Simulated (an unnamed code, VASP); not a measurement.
# Cross-check of CdF2 between VASP and the unnamed code, part 2 of 2

Wanted: the spread between two codes on one cell, functional and k mesh. The cell is taken from a series of runs on this material, whose earlier steps may have relaxed, scaled, displaced or heated it; both programs get it as it stands.

VASP 6.6.1 and the unnamed code.

So far: The structure; VASP: relaxation of cell and atoms, PBEsol with D3(BJ).

**3. The unnamed code: relaxation of cell and atoms, PBEsol with D3(BJ)**

Level of this step: the unnamed code beside VASP: Kohn-Sham DFT, plane waves, PBEsol with D3(BJ) (unnamed code).

The unnamed code runs on its default PAW (the set named soft_2) files.

The same cell, functional, mesh and smearing now go to the unnamed code, which takes its cutoff from its data sets.

The input, input.yaml:

```yaml
crystal:
  lattice:
    - [0.0, 2.694, 2.694]
    - [2.694, 0.0, 2.694]
    - [2.694, 2.694, 0.0]
  atoms:
    - { symbol: Cd, position: [0.0, 0.0, 0.0] }
    - { symbol: F, position: [0.25, 0.25, 0.25] }
    - { symbol: F, position: [0.75, 0.75, 0.75] }
kpoints:
  mp_grid: { grid: [6, 6, 6] }
hamiltonian:
  xc: pbesol
  dispersion: d3bj
scf:
  occupations: { method: gaussian, width: 0.02 }
output:
  forces: true
  stress: true
  eigenvalues: true
  write_density: true
  write_potential: true
  elf: true
  volumetric_format: npy
relax:
  adjacent_minimum: "off"
  f_tol: 0.005
  max_steps: 60
  cell: { stress_tol: 0.03 }
```

The run is started by

```sh
$ dft run input.yaml --threads 4 --pin off --max-ram 8192MiB --backend cpu --events-out ev --progress --plain --runs-dir out
```

Numbers of over 12 decimals in the logs are rounded to 6 here.

The program printed:

```text
Engine: dft, aarch64-unknown-linux-gnu
Pseudopotentials: kind: paw
Pseudopotential: Cd, paw, valence charge 20, recommended cutoff 420 eV (normal), Cd.paw
Pseudopotential: F, paw, valence charge 7, recommended cutoff 420 eV (normal), F.paw
Functional definition: PBEsol
  exchange = pbesol_x
  correlation = pbesol_c
Crystal: 3 atoms, lattice volume = 39.104 Å³
Basis set: ecut = 420 eV, 749 PW (Γ), exchange–correlation on 54×54×54 points (8 copies of the dense FFT grid, shifted against one another)
Bands: 21, of which v1, the nominal top of the filled ones, is band 17 counted from 1 (16 counted from 0)
Symmetry: 48 space group operations
Space group: Fm-3m (ITA 225), of the structure as read, at distance tolerance 3.4e-5 Å
k-points: 16 of 216
Non-local potential: Cd, projectors of the file, l = 0: 3, l = 1: 2, l = 2: 2, l = 3: 1
Non-local potential: F, projectors of the file, l = 0: 2, l = 1: 2, l = 2: 1
PAW form: soft (Blöchl's): semilocal exchange-correlation on the pseudo side does not see the compensation charge
PAW frozen core: Cd, regenerated for the run's functional, and the local potential with it (the file was generated under x = pbe(κ = 0.804, μ = 0.219515), c = pbe(β = 0.066725))
PAW frozen core: F, regenerated for the run's functional, and the local potential with it (the file was generated under x = pbe(κ = 0.804, μ = 0.219515), c = pbe(β = 0.066725))
PAW one-centre angular grid: Cd, 590 points (default); XC on 64 Gauss nodes
PAW one-centre angular grid: F, 110 points (default); XC on 64 Gauss nodes
Initial density: superposition of atomic densities (neutral atoms: chi_scale 0, normalization atom), corrected by the library's trained network
Initial wavefunctions: pseudopotential atomic-orbital guess
Functional: x = pbesol(κ = 0.804, μ = 0.123457), c = pbesol(β = 0.046)
SCF iter   1: F=—  HF=-9786.293998 eV  |F-HF|=—  |Δ(HF+E_count)|=         —  Δρ=1.67e-2  dr2=7.02e-2  ethr=1.77e-3  ⟨swp⟩=5.1  Hψ=1393  notcnv=0
preconditioner: auto → none  [insulator: Δε(μ)=2.767 eV  Ē_g=16.307 eV  σ=0.020 eV  W_gap=1.00  n_scr=14 (ndim 8)  ℏωp=30.3 eV  f_vac=0.125  D(μ)=0.00/eV (n_scr^D=0)  ε∞_Penn≈4.4]
SCF iter   2: F=—  HF=-9786.278474 eV  |F-HF|=—  |Δ(HF+E_count)|=   1.55e-2  Δρ=8.21e-3  dr2=1.50e-2  ethr=2.06e-4  ⟨swp⟩=2.0  Hψ=736  notcnv=0
SCF iter   3: F=—  HF=-9786.273968 eV  |F-HF|=—  |Δ(HF+E_count)|=   4.51e-3  Δρ=8.48e-4  dr2=1.52e-4  ethr=4.42e-5  ⟨swp⟩=2.0  Hψ=600  notcnv=0
SCF iter   4: F=—  HF=-9786.273984 eV  |F-HF|=—  |Δ(HF+E_count)|=   1.67e-5  Δρ=3.91e-4  dr2=2.14e-5  ethr=4.46e-7  ⟨swp⟩=2.2  Hψ=468  notcnv=0
SCF iter   5: F=—  HF=-9786.274025 eV  |F-HF|=—  |Δ(HF+E_count)|=   4.06e-5  Δρ=1.32e-5  dr2=2.44e-8  ethr=6.29e-8  ⟨swp⟩=2.6  Hψ=595  notcnv=0
SCF iter   6: F=-9786.274025 eV  HF=-9786.274025 eV  |F-HF|=4.24e-9  |Δ(HF+E_count)|=   8.04e-8  Δρ=2.92e-6  dr2=9.47e-10  ethr=7.17e-11  ⟨swp⟩=4.8  Hψ=1792  notcnv=0
SCF 1 converged in 6 iterations: F = -9786.274025 eV  dr2 = 9.47e-10
  greatest PAW one-centre occupation: 1.000 electrons in one spin orbital (limit 2), on the Cd atom at site 0 (counted from 0), in its partial waves of l = 1
relax step   1: F+E_penalty+E_count = -9786.27402497 eV  Δ(F+E_penalty+E_count) = +0.000e0 eV  max|allowed force component| = 5.011e-18 eV/Å  Δτ_max = 0.0000 Å  P = -1.958 GPa  Ω = 39.104 Å³  (6 SCF iters, dr2 threshold 1.00e-7 eV, accepted)
[...]
relax step   2: F+E_penalty+E_count = -9786.28093758 eV  Δ(F+E_penalty+E_count) = -6.913e-3 eV  max|allowed force component| = 3.431e-17 eV/Å  Δτ_max = 0.0000 Å  P = -0.014 GPa  Ω = 38.453 Å³  energy of the carried Pulay correction = +2.852e-3 eV  (5 SCF iters, dr2 threshold 3.00e-7 eV, accepted)
[...]
relax step   3: F+E_penalty+E_count = -9786.27800141 eV  Δ(F+E_penalty+E_count) = +2.936e-3 eV  max|allowed force component| = 3.045e-17 eV/Å  Δτ_max = 0.0000 Å  P = -0.146 GPa  Ω = 38.453 Å³  stress off target by 1.46e-1 GPa  SCF on the basis re-selected at this cell (its energy is not comparable with the rows above)  (6 SCF iters)
[...]
relax step   4: F+E_penalty+E_count = -9786.27824017 eV  Δ(F+E_penalty+E_count) = -2.388e-4 eV  max|allowed force component| = 3.893e-17 eV/Å  Δτ_max = 0.0000 Å  P = +0.000 GPa  Ω = 38.405 Å³  energy of the carried Pulay correction = +2.170e-4 eV  (4 SCF iters, dr2 threshold 5.33e-8 eV, accepted)
[...]
relax step   5: F+E_penalty+E_count = -9786.27802987 eV  Δ(F+E_penalty+E_count) = +2.103e-4 eV  max|allowed force component| = 3.585e-17 eV/Å  Δτ_max = 0.0000 Å  P = -0.005 GPa  Ω = 38.405 Å³  stress off target by 5.44e-3 GPa  SCF on the basis re-selected at this cell (its energy is not comparable with the rows above)  (5 SCF iters)
basis re-selected at this cell: Δ(F+E_penalty+E_count) = +2.103e-4 eV, ΔP = -0.006 GPa vs the last step (what re-selecting the basis moved, of the pressure what is left beyond the Pulay correction that the steps carried, after the strain that the cell walked since its last selection, with what the two solves' SCF thresholds leave and, on support functions, any second-order correction that the steps lacked; it is no m [...]
SCF converged after 5 iterations
Free energy (F): -9786.278030 eV
Harris-Foulkes:  -9786.278030 eV  (|F-HF|=0.00e0)
Internal energy: -9786.278030 eV  (E = F + TS)
E sigma→0 (E₀):  -9786.278030 eV
Fermi energy:    8.079000 eV
--- Per-component energies (eV) ---
  E_band       = -475.105470
  E_kinetic    = 917.441812
  E_local      = -4196.501094  (includes V_loc(G=0)·N_el)
  E_nonlocal   = 188.082161
  E_hartree    = 1857.365303
  E_xc         = -331.310835
  E_vxc        = -422.041451  (∫ρ·V_xc dr)
  E_paw        = -4404.640310  (= ΣΔE_a)
  E_vpaw       = -676.821411  (= ΣTr[D̂ρ^β])
  E_aug_tail   = 0.004070  (compensation charges beyond the density's cutoff)
  E_ewald      = -3816.728024
  E_disp       = -0.417959  (pairwise vdW)
  E_core_change = 0.426845  (= ΣΔE_core)
  E_smearing   = -0.000000  (= −TS)
  E_closure    = 0.000000  (closes the sum)
  Σ components = -9786.278030   (vs F -9786.278030, Δ=0.00e0)
--- Forces (eV/Å), atoms counted from 1 ---
  atom   1  Cd    -0.00000000     0.00000000    -0.00000000
  atom   2  F     -0.00000000    -0.00000000    -0.00000000
  atom   3  F      0.00000000     0.00000000     0.00000000
  max |Σ_I F_I| component: 9.25e-18 eV/Å
--- Stress (GPa, compression-positive) ---
       -0.005437      -0.000000      -0.000000
       -0.000000      -0.005437      -0.000000
       -0.000000      -0.000000      -0.005437
  P = ⅓ Tr σ = -0.0054 GPa (-0.054 kbar)
--- Band table (eV; the first three rows and the last of 16) ---
  k-point 0: bands = [... 13 lower, 5.5427, 6.1251, 6.1251, 6.1251, 9.5881, 19.1745, 19.1745, 19.1745]
  k-point 1: bands = [... 13 lower, 5.3646, 5.8555, 6.1335, 6.1335, 10.5835, 18.0662, 19.5909, 19.5909]
  k-point 2: bands = [... 13 lower, 4.9162, 4.9329, 6.1824, 6.1824, 12.5049, 16.5696, 20.5269, 20.5269]
  k-point 15: bands = [... 13 lower, 4.2955, 5.7176, 5.9543, 6.5696, 14.6926, 17.2070, 18.0068, 19.3923]
--- Relaxed structure (3 steps of the walk, 3 accepted, 2 SCFs on fresh bases) ---
  F+E_penalty+E_count = -9786.27802987 eV   max|allowed force component| = 3.585e-17 eV/Å   (the final SCF, on the basis selected at the relaxed cell)
  cell:  # Å, volume = 38.4054 Å³
    - [0, 2.677856, 2.677856]
    - [2.677856, 0, 2.677856]
    - [2.677856, 2.677856, 0]
  atoms:
    - { symbol: Cd, position: [0, 0, 0] }
    - { symbol: F, position: [0.25, 0.25, 0.25] }
    - { symbol: F, position: [0.75, 0.75, 0.75] }
```

Wall time 1.8 s (4 threads of Arm Neoverse V1, shared host); peak memory 0.34 GiB.

The column dr2 measures how far the density is from self-consistency, as an energy; F and HF (Harris–Foulkes) agree once it is small.

**4. Side by side**

Known differences besides the potentials themselves: the data sets hold 34 valence electrons in the unnamed code (on its default PAW (the set named soft_2) files) and 26 in VASP; the cutoff is 420 eV in the unnamed code and 600 eV in VASP; the unnamed code makes its cores anew for this functional, VASP keeps those of its PBE data sets; the unnamed code adds a Pulay correction to the stress that steers its cell, VASP none. Total energies have different zeros and are not compared.

Compared:

```
                                         quantity  unnamed  VASP  difference
                                      volume (Å³)   38.41  38.63     -0.58 %
edge a after relaxation, in the typed setting (Å)   3.787  3.794     -0.19 %
```

**5. What came out**

```json
{
 "difference in volume (relaxation of cell and atoms, PBEsol with D3(BJ))": "-0.58 %"
}
```

**Reading.** The difference in volume is -0.58 % (relaxation of cell and atoms, PBEsol with D3(BJ)), within the 1.2 % picked in this series as the mark of a large difference, as far as the stopping tolerances let one tell. The data sets hold unlike numbers of valence electrons (34 in the unnamed code and 26 in VASP), so part of the differences may come from the potentials. How closely two codes agree says nothing of how well the functional describes the real material.

[Lines on the potential files, build, host, timing and source positions are cut from VASP's logs without a mark.]

[Logs are printed without paths, hosts, clocks, repeated set-up lines and the standing remarks that a program may print on its own settings, such as how far it seeks lower states.]

[Hosts, paths, dates, database ids (printed as entryN), source tags and the programs' standing remarks are cut or masked in the printed files.]

[VASP runs that did not converge can be left out without a line of their own.]
